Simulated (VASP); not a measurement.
# BaGa2H2 (P-3m1) in VASP: relaxation of shape and atoms at fixed volume with PBEsol

Aim: the relaxation of shape and atoms at fixed volume of BaGa2H2 with PBEsol.

Everything below comes from runs of VASP 6.6.1. Logs are shortened: lines on timing, memory, paths and dates and some standing lists are left out, and cuts for length are marked.

### 1 The cell of the first run

The structure is trigonal, space group P-3m1 (No. 164). Conventional cell: a = 4.555 Å, b = 4.555 Å, c = 4.914 Å, α = 90.00°, β = 90.00°, γ = 120.00°. Ba (site symmetry -3m) has 6 H at 2.70 Å and 12 Ga at 3.50 to 3.70 Å within 3.8 Å. Ga (site symmetry 3m) has 1 H at 1.71 Å within 2.3 Å. Within 2.3 Å of H (site symmetry 3m) lie 1 Ga at 1.71 Å.

### 2 Relaxation of shape and atoms at fixed volume, PBEsol (17.66 Å³/atom)

INCAR reads:

```
SYSTEM = BaGa2H2
PREC     = Accurate       ! precision mode
ENCUT    = 600            ! plane-wave cutoff, eV
EDIFF    = 1E-6           ! SCF threshold, eV
ISMEAR   = 0              ! smearing method
SIGMA    = 0.1            ! smearing width, eV
LREAL    = .False.        ! projectors in reciprocal space
LASPH    = .True.         ! aspherical terms in the spheres
NELM     = 60             ! most SCF steps
ALGO     = Normal         ! electronic algorithm
ISIF     = 4              ! what is computed and relaxed
LWAVE    = .False.        ! write WAVECAR
LCHARG   = .False.        ! write CHGCAR
GGA      = PS             ! functional
IBRION   = 2              ! ionic algorithm
NSW      = 50             ! ionic steps
EDIFFG   = -0.01          ! ionic threshold
```

KPOINTS reads:

```
regular mesh
0
Gamma
  12 12 8
  0 0 0
```

POSCAR reads:

```
BaGa2H2
1.0
    4.5547257296      0.0000000000      0.0000000000
   -2.2773628648      3.9445081891      0.0000000000
    0.0000000000      0.0000000000      4.9142598990
Ba Ga H
1 2 2
Direct
    0.0000000000      0.0000000000      0.0000000000
    0.3333333333      0.6666666667      0.4700043304
    0.6666666667      0.3333333333      0.5299956696
    0.3333333333      0.6666666667      0.1223013024
    0.6666666667      0.3333333333      0.8776986976
```

Potentials or basis: VASP PAW PBE potentials, release 64 (Ba_sv, Ga_d, H).

Command:

```bash
cat potpaw_PBE.64/Ba_sv/POTCAR potpaw_PBE.64/Ga_d/POTCAR potpaw_PBE.64/H/POTCAR > POTCAR
mpirun -np 1 vasp_std > vasp.out
```

OUTCAR:

```text
SYSTEM = BaGa2H2
   PREC = Accurate
   ENCUT = 600
   EDIFF = 1E-6
   ISMEAR = 0
   LREAL = .False.
   LASPH = .True.
   NELM = 60
   ISIF = 4
   GGA = PS
   IBRION = 2
   NSW = 50
   EDIFFG = -0.01

 ion  position               nearest neighbor table
   1  0.000  0.000  0.000-   4 2.70   5 2.70   4 2.70   5 2.70   5 2.70   4 2.70   2 3.50   3 3.50
                             2 3.50   3 3.50   2 3.50   3 3.50   3 3.70   2 3.70   2 3.70   3 3.70
   2  0.333  0.667  0.470-   4 1.71   3 2.65   3 2.65   3 2.65   1 3.50   1 3.50   1 3.50   1 3.70
                             1 3.70   1 3.70
   3  0.667  0.333  0.530-   5 1.71   2 2.65   2 2.65   2 2.65   1 3.50   1 3.50   1 3.50   1 3.70
                             1 3.70   1 3.70
   4  0.333  0.667  0.122-   2 1.71   1 2.70   1 2.70   1 2.70
   5  0.667  0.333  0.878-   3 1.71   1 2.70   1 2.70   1 2.70

  LATTYP: Found a hexagonal cell.
 ALAT       =     4.5547257296
 C/A-ratio  =     1.0789365136

  Lattice vectors:

 A1 = (   4.5547257296,   0.0000000000,   0.0000000000)
 A2 = (  -2.2773628648,   3.9445081891,   0.0000000000)
 A3 = (   0.0000000000,   0.0000000000,   4.9142598990)

Analysis of symmetry for initial positions (statically):
=====================================================================
 Subroutine PRICEL returns:
 Original cell was already a primitive cell.

 Routine SETGRP: Setting up the symmetry group for a
 hexagonal supercell.

 Subroutine GETGRP returns: Found 12 space group operations
 (whereof 12 operations were pure point group operations)
 out of a pool of 24 trial point group operations.

The static configuration has the point symmetry D_3d.

Analysis of symmetry for dynamics (positions and initial velocities):
=====================================================================
 Subroutine PRICEL returns:
 Original cell was already a primitive cell.

 Routine SETGRP: Setting up the symmetry group for a
 hexagonal supercell.

 Subroutine GETGRP returns: Found 12 space group operations
 (whereof 12 operations were pure point group operations)
 out of a pool of 24 trial point group operations.

The dynamic configuration has the point symmetry D_3d.

 Subroutine INISYM returns: Found 12 space group operations
 (whereof 12 operations are pure point group operations),
 and found     1 'primitive' translations

----------------------------------------------------------------------------------------

                                     Primitive cell

  volume of cell :      88.2903

  direct lattice vectors                    reciprocal lattice vectors
     4.554725730  0.000000000  0.000000000     0.219552188  0.126758515  0.000000000
    -2.277362865  3.944508189  0.000000000     0.000000000  0.253517030  0.000000000
     0.000000000  0.000000000  4.914259899     0.000000000  0.000000000  0.203489441

  length of vectors
     4.554725730  4.554725730  4.914259899     0.253517030  0.253517030  0.203489441

  position of ions in fractional coordinates (direct lattice)
     0.000000000  0.000000000  0.000000000
     0.333333333  0.666666667  0.470004330
     0.666666667  0.333333333  0.529995670
     0.333333333  0.666666667  0.122301302
     0.666666667  0.333333333  0.877698698

  ion indices of the primitive-cell ions
   primitive index   ion index
                 1           1
                 2           2
                 3           3
                 4           4
                 5           5

----------------------------------------------------------------------------------------

 KPOINTS: regular mesh

Automatic generation of k-mesh.
 Grid dimensions read from file:
 generate k-points for:   12   12    8

 Generating k-lattice:

  Cartesian coordinates                     Fractional coordinates (reciprocal lattice)
     0.018296016  0.010563210  0.000000000     0.083333333  0.000000000  0.000000000
     0.000000000  0.021126419  0.000000000     0.000000000  0.083333333  0.000000000
     0.000000000  0.000000000  0.025436180     0.000000000  0.000000000  0.125000000

  Length of vectors
     0.021126419  0.021126419  0.025436180

  Shift w.r.t. Gamma in fractional coordinates (k-lattice)
     0.000000000  0.000000000  0.000000000

 Subroutine IBZKPT returns following result:
 ===========================================

 Found    131 irreducible k-points:

 Following reciprocal coordinates:
            Coordinates               Weight
  0.000000  0.000000  0.000000      1.000000
  0.083333 -0.000000  0.000000      6.000000
  0.166667 -0.000000  0.000000      6.000000
  0.250000  0.000000  0.000000      6.000000
  0.333333  0.000000  0.000000      6.000000
  0.416667 -0.000000  0.000000      6.000000
[... 16 lines left out ...]
  0.166667 -0.000000  0.125000      6.000000
  0.000000  0.166667  0.125000      6.000000
 [... further k-points ...]
   k-points           NKPTS =    131   k-points in BZ     NKDIM =    131   number of bands    NBANDS=     23
   number of dos      NEDOS =    301   number of ions     NIONS =      5
   total plane-waves  NPLWV =  51840
   dimension x,y,z NGX =    36 NGY =   36 NGZ =   40
   dimension x,y,z NGXF=    72 NGYF=   72 NGZF=   80
   ions per type =               1   2   2
   NGX,Y,Z   is equivalent  to a cutoff of  13.14, 13.14, 13.53 a.u.
   NGXF,Y,Z  is equivalent  to a cutoff of  26.28, 26.28, 27.06 a.u.
 SYSTEM =  BaGa2H2
   PREC   = accura    normal or accurate (medium, high low for compatibility)
   ISTART =      0    job   : 0-new  1-cont  2-samecut
   ICHARG =      2    charge: 1-file 2-atom 10-const
   ISPIN  =      1    spin polarized calculation?
   LNONCOLLINEAR =      F non collinear calculations
   LSORBIT =      F    spin-orbit coupling
   LASPH  =      T    aspherical Exc in radial PAW
   ENCUT  =  600.0 eV  44.10 Ry    6.64 a.u.   9.10  9.10  9.81*2*pi/ulx,y,z
   NELM   =     60;   NELMIN=  2; NELMDL= -5     # of ELM steps
   EDIFF  = 0.1E-05   stopping-criterion for ELM
   LREAL  =      F    real-space projection
   EDIFFG = -.1E-01   stopping-criterion for IOM
   NSW    =     50    number of steps for IOM
   IBRION =      2    ionic relax: 0-MD 1-quasi-New 2-CG
   NFREE  =      1    steps in history (QN), initial steepest desc. (CG)
   ISIF   =      4    stress and relaxation
   ISYM   =      2    0-nonsym 1-usesym 2-fastsym
   POTIM  = 0.5000    time-step for ionic-motion
   TEBEG  =    0.0;   TEEND  =   0.0 temperature during run
   PSTRESS=    0.0 pullay stress
   NELECT =      38.0000    total number of electrons
   NUPDOWN=      -1.0000    fix difference up-down
   EMIN   =  10.00;   EMAX   =-10.00  energy-range for DOS
   EFERMI =   0.00;   METHOD = LEGACY
   ISMEAR =     0;   SIGMA  =   0.10  broadening in eV -4-tet -1-fermi 0-gaus
   EFERMI_NEDOS =   21; number of points for ismear=-14 and -15
   IALGO  =     38    algorithm
   IMIX   =      4    mixing-type and parameters
     AMIX     =   0.40;   BMIX     =  1.00
     AMIX_MAG =   1.60;   BMIX_MAG =  1.00
  volume/ion in A,a.u.               =      17.66       119.16
  Fermi-wavevector in a.u.,A,eV,Ry     =   1.236037  2.335772 20.786825  1.527789
  Thomas-Fermi vector in A             =   2.370662
   LORBIT       =      0    0 simple, 1 ext, 2 COOP (PROOUT), +10 PAW based schemes
   GGA     = PS    functional components
   LHFCALC =     F    Hartree Fock is set to
   AEXX    =    0.0000 exact exchange contribution
   IVDW    =     0    specifies the selected vdW correction
   LEPSILON=     F    determine dielectric tensor
   LRPA    =     F    only Hartree local field effects (RPA)
 conjugate gradient relaxation of ions
 non-spin polarized calculation
 Gauss-broadening in eV      SIGMA  =   0.10
  energy-cutoff  :      600.00
  volume of cell :       88.29
 maximum number of plane-waves:      2970
   NGX = 19   NGY = 19   NGZ = 19

--------------------------------------- Ionic step        1  -------------------------------------------

 number of electron      37.9999986 magnetization

 Free energy of the ion-electron system (eV)
  ---------------------------------------------------
  ext. energy  EPLUGINS =         0.00000000
  ---------------------------------------------------
  free energy    TOTEN  =       -17.77679844 eV

  energy without entropy =      -17.77515019  energy(sigma->0) =      -17.77597432

------------------------ aborting loop because EDIFF is reached ----------------------------------------

  FORCE on cell =-STRESS in cart. coord.  units (eV):
  Direction    XX          YY          ZZ          XY          YZ          ZX
  --------------------------------------------------------------------------------------
  -------------------------------------------------------------------------------------
  Total       -1.1760849     -1.1760849     -1.2291730      0.0000000      0.0000000      0.0000000
  in kB      -21.3420449    -21.3420449    -22.3054180      0.0000000      0.0000000      0.0000000
  external PRESSURE =     -21.6631693 kB  Pullay stress =       0.0000000 kB
[... 258 lines left out ...]
  energy  without entropy=      -17.7777370097  energy(sigma->0) =      -17.77856402

--------------------------------------- Ionic step        8  -------------------------------------------

 number of electron      37.9999990 magnetization

 Free energy of the ion-electron system (eV)
  ---------------------------------------------------
  ext. energy  EPLUGINS =         0.00000000
  ---------------------------------------------------
  free energy    TOTEN  =       -17.77949568 eV

  energy without entropy =      -17.77784403  energy(sigma->0) =      -17.77866986

 E-fermi :   3.4983     XC(G=0):  -9.8398

 val. band max:        3.4033757819   @ k =   0.4167  -0.0000   0.0000
 cond. band min:       3.5007253691   @ k =   0.4167  -0.0000   0.1250
 fundamental gap:      0.0973495872
 Fermi energy:         3.4982549863

 k-point     1 :       0.0000    0.0000    0.0000
  band No.  band energies     occupation
      1     -24.4146      2.00000
      2     -11.2688      2.00000
      3     -11.1489      2.00000
      4     -11.1489      2.00000
      5     -11.1482      2.00000
      6     -11.1482      2.00000
[... 613 lines left out ...]
     22       5.9184      0.00000
     23       6.4252      0.00000

 [... further k-points ...]

------------------------ aborting loop because EDIFF is reached ----------------------------------------

  FORCE on cell =-STRESS in cart. coord.  units (eV):
  Direction    XX          YY          ZZ          XY          YZ          ZX
  --------------------------------------------------------------------------------------
  -------------------------------------------------------------------------------------
  Total       -1.0149662     -1.0149662     -1.0258764      0.0000000      0.0000000      0.0000000
  in kB      -18.4182741    -18.4182741    -18.6162586      0.0000000      0.0000000      0.0000000
  external PRESSURE =     -18.4842689 kB  Pullay stress =       0.0000000 kB
[... 20 lines left out ...]
  FREE ENERGIE OF THE ION-ELECTRON SYSTEM (eV)
  ---------------------------------------------------
  free  energy   TOTEN  =       -17.7794956821 eV

  energy  without entropy=      -17.7778440308  energy(sigma->0) =      -17.77866986

 reached required accuracy - stopping structural energy minimisation
```

Run time: 10 min. Hardware: 1 thread of AMD EPYC 9R45 (Zen 5), shared host; peak memory 0.44 GiB.

Results:

```
Free energy                  : -17.7795 eV
Energy gained by relaxing    : 0.5 meV/atom
Ionic steps                  : 8
Pressure after relaxing      : -1.8 GPa
Largest force after relaxing : 0.006 eV/Å
Band gap on the k mesh       : zero (bands 19 and 20 overlap by 0.68 eV)
```

Forces on the atoms (eV/Å):
```
Ba   0.000  0.000  0.000
Ga   0.000  0.000  0.006
Ga   0.000  0.000 -0.006
H    0.000  0.000  0.001
H    0.000  0.000 -0.001
```

Step by step:
| step | energy change (eV) | largest force (eV/Å) | pressure (GPa) | volume (Å³) |
| --- | --- | --- | --- | --- |
| 1 | 0.0000 | 0.1049 | -2.17 | 88.29 |
| 2 | -0.0010 | 0.0516 | -2.06 | 88.29 |
| 3 | -0.0012 | 0.0240 | -2.01 | 88.29 |
| 4 | -0.0016 | 0.0238 | -2.00 | 88.29 |
| 5 | -0.0024 | 0.0274 | -1.91 | 88.29 |
| 6 | -0.0024 | 0.0277 | -1.89 | 88.29 |
| 7 | -0.0026 | 0.0155 | -1.86 | 88.29 |
| 8 | -0.0027 | 0.0063 | -1.85 | 88.29 |

Final structure:
```
CELL_PARAMETERS angstrom
4.53925 0.00000 0.00000
-2.26962 3.93110 0.00000
0.00000 0.00000 4.94783
ATOMIC_POSITIONS crystal
Ba 0.00000 0.00000 0.00000
Ga 0.33333 0.66667 0.47015
Ga 0.66667 0.33333 0.52985
H 0.33333 0.66667 0.12783
H 0.66667 0.33333 0.87217
```

Caveat: the PAW data sets were made with another functional, which shifts forces and pressure a little; spin-orbit coupling is left out, which moves the levels of the heavy elements.

The gap in the log of VASP goes by the Fermi energy; the results here count the filled bands.